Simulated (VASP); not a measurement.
# NaMgF3 (P1) in VASP: further runs, part 2 of 2

VASP 6.6.1. The steps go on from the part before.

### Step 3. Single point, PBE+D3(BJ)

Contents of INCAR:

```
SYSTEM = NaMgF3
  PREC = Accurate
  ENCUT = 520
  EDIFF = 1E-6
  ISMEAR = -1
  SIGMA = 0.05
  LREAL = Auto
  LASPH = .True.
  NELM = 100
  ALGO = Fast
  ISIF = 2
  LWAVE = .False.
  LCHARG = .False.
  GGA = PE
  IVDW = 12
  NBANDS = 146
```

Contents of KPOINTS:

```
regular mesh
0
Gamma
  1 1 1
  0 0 0
```

Contents of POSCAR:

```
NaMgF3
1.0
    0.0000000000      7.7964720000      5.4449640000
    5.5914360000      0.0000000000      5.4449640000
    5.5914360000      7.7964720000      0.0000000000
Na Mg F
8 8 24
Direct
    0.5971309226      0.3158044063      0.6479194028
    0.8985652862      0.0580985228      0.8720560923
    0.4363752388      0.0867136191      0.3352173482
    0.1000974496      0.4300070653      0.0953499271
    0.0567540769      0.9528944717      0.1488260881
    0.4177023959      0.6538565712      0.3535054016
    0.8933903683      0.6173450562      0.8335702364
    0.6015158187      0.8863177097      0.6416618648
    0.7675308616      0.2839177798      0.2384882712
    0.0182962314     -0.0411062995      0.5094296426
    0.2643500965      0.2791613022      0.7254822276
    0.5209708291     -0.0349437406      0.0118727442
    0.2324134843      0.7777125698      0.7521985300
    0.4984371915      0.4803571587      0.0073172062
    0.7220430430      0.7639355603      0.2984569986
   -0.0036903924      0.4462277536      0.5077132376
    0.9063430124      0.1822775919      0.3306139086
    0.5510106136      0.3383432921      0.1865665879
    0.6516738974      0.9014860500      0.1184308372
    0.8193068909      0.5708216756      0.4358249175
    0.2144457728      0.5234654420      0.8011674430
    0.1209754767      0.1865380349      0.4838621986
    0.4621002345      0.7661172523      0.4888555311
    0.1986818547      0.5130583882      0.2121578174
    0.2977901072      0.0283644826      0.6967623006
    0.4117173260      0.2593431254     -0.0088171425
    0.0126731560      0.7887095529      0.0526127836
    0.2921692385      0.9248819670      0.2734327415
    0.4424736536      0.6609312542      0.8103365919
    0.0990624894      0.8256084542      0.6584468045
    0.0945310601      0.4134612792      0.6547437400
    0.3980637818      0.0940606840      0.8359687396
    0.7202961272      1.0386686704      0.3316412106
    0.5857566237      0.6693480933      0.9832863999
    1.0200903732      0.2722230379      0.9715540527
    0.7648676813      0.0147885295      0.7199064576
    0.7410717183      0.5533721017      0.2125134418
    0.9427193557      0.7530310662      0.5139779812
    0.4688949967      0.3687964921      0.4903209153
    0.7553421154      0.4083019418      0.7676929189
```

Potentials or basis: VASP PAW PBE potentials, release 64 (Na_pv, Mg, F).

On the command line:

```sh
$ cat potpaw_PBE.64/Na_pv/POTCAR potpaw_PBE.64/Mg/POTCAR potpaw_PBE.64/F/POTCAR > POTCAR
$ mpirun -np 1 vasp_gam > vasp.out
```

OUTCAR:

```text
SYSTEM = NaMgF3
   PREC = Accurate
   ENCUT = 520
   EDIFF = 1E-6
   ISMEAR = -1
   LREAL = Auto
   LASPH = .True.
   NELM = 100
   ISIF = 2
   GGA = PE
   IVDW = 12
 IVDW          = 12

 ion  position               nearest neighbor table
   1  0.597  0.316  0.648-  32 2.30  39 2.34  11 2.84   9 3.18
   2  0.899  0.058  0.872-  19 2.25  13 2.81  12 3.17  10 3.20
   3  0.436  0.087  0.335-  18 2.09  22 2.24  19 2.25  23 2.32  15 2.80  12 3.11
   4  0.100  0.430  0.095-  21 2.12  24 2.25   9 3.00  13 3.09
   5  0.057  0.953  0.149-  27 2.15   9 2.83  15 3.20
   6  0.418  0.654  0.354-  28 2.08  39 2.11  23 2.15  37 2.31  12 2.93  15 2.99
   7  0.893  0.617  0.834-  31 2.15  34 2.17  30 2.27  10 2.98
   8  0.602  0.886  0.642-  29 2.12  32 2.25  33 2.28  15 3.13
   9  0.768  0.284  0.238-  17 1.81  33 1.84  37 1.94  35 2.04  39 2.24  18 2.27   5 2.83   4 3.00
                             1 3.18
  10  0.018  0.959  0.509-  30 1.82  36 1.87  38 1.98  28 2.02  22 2.21  17 2.36   7 2.98   2 3.20
                            13 3.58
  11  0.264  0.279  0.725-  39 1.81  35 1.91  31 1.92  25 1.96  32 1.97  21 2.09   1 2.84
  12  0.521  0.965  0.012-  19 1.90  28 1.93  26 2.09  36 2.13  34 2.22  32 2.34   6 2.93   3 3.11
                             2 3.17
  13  0.232  0.778  0.752-  30 1.85  21 1.89  23 1.96  25 2.04  27 2.17  29 2.18   2 2.81   4 3.09
                            10 3.58
[... 407 lines left out ...]
    131       8.8822      0.00000
    132       9.3498      0.00000
 [bands above 132 left out]

------------------------ aborting loop because EDIFF is reached ----------------------------------------

 Edisp (eV)   -6.02546

 E8    (eV) :    -2.3779

  FORCE on cell =-STRESS in cart. coord.  units (eV):
  Direction    XX          YY          ZZ          XY          YZ          ZX
  --------------------------------------------------------------------------------------
  -------------------------------------------------------------------------------------
  Total       1.32644     9.84003     7.54286     0.55605    -1.24950     1.21817
  in kB       4.47662    33.20937    25.45660     1.87662    -4.21698     4.11123
  external pressure =       21.05 kB  Pullay stress =        0.00 kB

 VOLUME and BASIS-vectors are now :
 -----------------------------------------------------------------------------
  energy-cutoff  :      520.00
  volume of cell :      474.73
      direct lattice vectors                 reciprocal lattice vectors
     0.000000000  7.796472000  5.444964000    -0.089422467  0.064131571  0.091827972
     5.591436000  0.000000000  5.444964000     0.089422467 -0.064131571  0.091827972
     5.591436000  7.796472000  0.000000000     0.089422467  0.064131571 -0.091827972

 POSITION                                       TOTAL-FORCE (eV/Angst)
 -----------------------------------------------------------------------------------
      5.38860      9.70700      4.97090         0.663657      0.413206      0.564260
      5.20090     13.80460      5.20900         0.413032     -0.424132      0.830138
      2.35920      6.01570      2.84820         0.974019     -0.221949     -0.503533
      2.93750      1.52380      2.88640         0.201149      0.740305     -0.051543
      6.16020      1.60280      5.49750        -0.391575      0.701775      0.303998
      5.63260      6.01270      5.83460        -0.671738      0.046907     -0.823026
[... 32 lines left out ...]
      4.80370      7.47850      4.56120        -1.119576      1.063031      0.946962
      6.57550     11.87430      6.33600        -0.303406      0.641566     -0.660600
 -----------------------------------------------------------------------------------
    total drift:                                0.003389     -0.002244     -0.012871

  FREE ENERGIE OF THE ION-ELECTRON SYSTEM (eV)
  ---------------------------------------------------
  free  energy   TOTEN  =      -194.8199945568 eV

  energy  without entropy=     -194.8199945568  energy(sigma->0) =     -194.81999456
```

stdout:

```text
POSCAR found type information on POSCAR NaMgF
 POSCAR found :  3 types and      40 ions
 scaLAPACK will be used
 LDA part: xc-table for (Slater+PW92), standard interpolation
 POSCAR, INCAR and KPOINTS ok, starting setup
 FFT: planning ... GRIDC
 FFT: planning ... GRID_SOFT
 FFT: planning ... GRID
 WAVECAR not read
 entering main loop
```

It took 2.3 min on 1 thread of AMD EPYC 9R14 (Zen 4), shared host; peak memory 0.64 GiB.

Results:

- Free energy: -194.8200 eV
- Pressure: 2.1 GPa
- Largest force: 3.011 eV/Å
- Band gap on the k mesh: 5.05 eV, direct
- Dispersion energy per atom: -0.151 eV

Forces on the atoms (eV/Å):
```
Na   0.664  0.413  0.564
Na   0.413 -0.424  0.830
Na   0.974 -0.222 -0.504
Na   0.201  0.740 -0.052
Na  -0.392  0.702  0.304
Na  -0.672  0.047 -0.823
Na  -0.243  0.258 -0.254
Na  -0.025  0.378  0.051
Mg   1.114 -2.487  0.093
Mg  -0.517 -1.708  1.516
Mg   0.576 -0.121 -1.038
Mg  -0.196 -2.419  0.385
Mg  -0.105  2.841  0.992
Mg  -0.912 -2.288 -1.255
Mg  -1.549  1.034  0.676
Mg   0.601 -0.145  1.119
F    0.259  2.281  0.421
F   -0.604  0.800  0.376
F    0.173 -0.163  0.989
F   -0.087 -0.490 -0.209
F   -0.520  0.298 -0.210
F   -0.128 -0.408 -1.194
F    0.465  0.002  0.305
F    0.443  0.880  0.507
F   -0.597 -1.234 -1.076
F   -0.206  1.514  0.367
F   -0.120 -1.323 -0.017
F   -0.023 -0.865 -0.296
F    0.282 -0.251 -0.719
F    0.825  0.096 -0.603
F   -0.655 -0.999  0.437
F   -0.004  0.987 -0.140
F   -1.768 -0.302 -1.892
F    2.206 -0.079  1.868
F    0.961  0.285 -1.981
F    1.269  0.381 -0.753
F   -0.668  0.236  0.437
F   -0.011  0.050  0.492
F   -1.120  1.063  0.947
F   -0.303  0.642 -0.661
```

Caveat: the k mesh is coarse (spacing up to 0.90 Å⁻¹), so the values aren't converged; an odd mesh through Γ misses points on the zone boundary, where band edges often lie; forces of over 1 eV/Å show positions far from the minimum, so gaps and moduli don't describe the material at rest.

### Step 4. Single point, PBE+D3(BJ)

Contents of INCAR:

```
SYSTEM = NaMgF3
ALGO = Normal ; EDIFF = 1E-7
ENCUT = 520 ; GGA = PE
ISIF = 2 ; ISMEAR = -1
IVDW = 12 ; LASPH = .TRUE.
LCHARG = .TRUE. ; LELF = .TRUE.
LREAL = Auto ; LVHAR = .TRUE.
LWAVE = .FALSE. ; NBANDS = 146
NELM = 60 ; PREC = Accurate
SIGMA = 0.05
```

Contents of KPOINTS:

```
k-points
0
G
  1 1 1
  0 0 0
```

Contents of POSCAR:

```
NaMgF3
1.0
    0.0000000000      7.7964720000      5.4449640000
    5.5914360000      0.0000000000      5.4449640000
    5.5914360000      7.7964720000      0.0000000000
Na Mg F
8 8 24
Direct
    0.5905926235      0.3965764377      0.6460179871
    0.8632768130      0.1450494128      0.8454832518
    0.3556411000      0.1227091701      0.3886442640
    0.1064725355      0.3906106408      0.1714095630
    0.1477413236      0.8445884695      0.0613147725
    0.3840661652      0.6178137371      0.3420827904
    0.8907424878      0.5740238541      0.8758899069
    0.6257910658      0.8987552857      0.6055094506
    0.7806327327      0.2413758609      0.2406112351
   -0.0169275204      0.0068080779      0.5102147406
    0.2699408958      0.2326703244      0.7502256616
    0.4673878160      0.0040753562      0.0283492302
    0.2325796305      0.7377114495      0.7434644059
    0.5092353368      0.5050413416      0.0168102900
    0.7409170506      0.7458329077      0.2457728265
   -0.0036434391      0.5302584911      0.5055755951
    0.9621501573      0.1607957428      0.2709716958
    0.5486696487      0.3587560018      0.2093270452
    0.6716337901      0.9501951146      0.0734596317
    0.8744593885      0.5920516849      0.3681667635
    0.2592284814      0.4585724076      0.8110120068
    0.0678678517      0.2501875110      0.4819321091
    0.4809811047      0.6866666520      0.4693333452
    0.2630419038      0.5706642511      0.2211001543
    0.2560770850      0.0353298004      0.7005992168
    0.4373020931      0.3076431444      0.0120421744
    0.0090016223      0.7494423270      0.0081984651
    0.3186178677      0.9192415562      0.3063827736
    0.4259314110      0.6752696254      0.7776129614
    0.0469324033      0.7995011085      0.6938898558
    0.1395314894      0.4258349666      0.6110900738
    0.3096198555      0.0430362869      0.9389833588
    0.7820698358      0.9734054988      0.2472290573
    0.5459469752      0.7384141335      1.0332416629
    0.9753814578      0.2385475966      0.9772581463
    0.6952132897      0.0853244696      0.7663708730
    0.7486933246      0.5157411143      0.1940407736
    0.9191170188      0.7898566310      0.5391579549
    0.5557673262      0.1912348579      0.5515796892
    0.7753617815      0.4914234535      0.7615641512
```

On the command line:

```sh
$ cat potpaw_PBE.64/Na_pv/POTCAR potpaw_PBE.64/Mg/POTCAR potpaw_PBE.64/F/POTCAR > POTCAR
$ mpirun -np 1 vasp_gam > vasp.out
```

Wall time 2.7 min (1 thread of AMD EPYC 9R14 (Zen 4), shared host); peak memory 0.57 GiB.

The run converged. Its results:

```yaml
Free_energy: -196.4802 eV
Pressure: 0.6 GPa
Largest_force: 3.657 eV/Å
Band_gap_on_the_k_mesh: 5.30 eV, direct
Dispersion_energy_per_atom: -0.151 eV
```

Forces on the atoms (eV/Å):
```
Na   0.371 -0.012  0.084
Na   0.086  0.505  0.160
Na  -0.379  0.397  0.620
Na  -0.240 -0.347  0.614
Na   0.395 -0.104 -0.628
Na   0.025  0.730 -0.284
Na   0.195  0.090 -0.283
Na  -0.555  0.251 -0.813
Mg   0.166 -2.551 -1.595
Mg   0.206  0.654  0.319
Mg   1.374 -0.514 -0.015
Mg  -0.023  0.606  1.128
Mg  -0.369 -0.040  0.297
Mg  -0.885 -0.257  0.887
Mg  -0.288 -0.853  0.437
Mg  -0.992 -0.268  0.425
F    0.515  3.617  0.151
F   -0.837  0.793 -0.328
F    0.348  0.066 -0.559
F    0.326  0.820 -0.490
F   -0.605 -0.226 -0.869
F   -0.179 -0.834 -1.124
F    0.763  0.340  0.223
F    1.741 -1.240 -1.355
F   -1.424 -0.626 -0.962
F   -0.247  0.100 -0.712
F   -0.675  0.192  0.120
F    1.630 -1.798 -0.397
F    0.703  1.330  0.481
F    0.452 -0.258  1.442
F   -0.279  0.490  0.683
F    0.240  1.177  1.101
F    1.237  0.640 -0.449
F   -1.603 -0.704 -0.206
F   -0.525 -0.657  0.759
F   -1.216 -0.457  1.103
F    0.098  0.616  0.380
F   -0.480 -0.783  0.164
F    0.359 -0.881  1.009
F    0.571 -0.005 -1.516
```

Stress tensor (GPa, compression positive):
```
0.26 0.30 0.84
0.30 0.72 0.37
0.84 0.37 0.95
```

Levels at points of the mesh, in eV from the valence-band top:
| k point | band 116 | band 117 | band 118 | band 119 | band 120 | band 121 | band 122 | band 123 | band 124 | band 125 |
| --- | --- | --- | --- | --- | --- | --- | --- | --- | --- | --- |
| (0.00, 0.00, 0.00) | -0.60 | -0.52 | -0.36 | -0.21 | 0.00 | 5.30 | 7.84 | 8.27 | 8.41 | 8.59 |

Caveat: the k mesh is coarse (spacing up to 0.90 Å⁻¹), so the values aren't converged; an odd mesh through Γ misses points on the zone boundary, where band edges often lie; forces of over 1 eV/Å show positions far from the minimum, so gaps and moduli don't describe the material at rest.
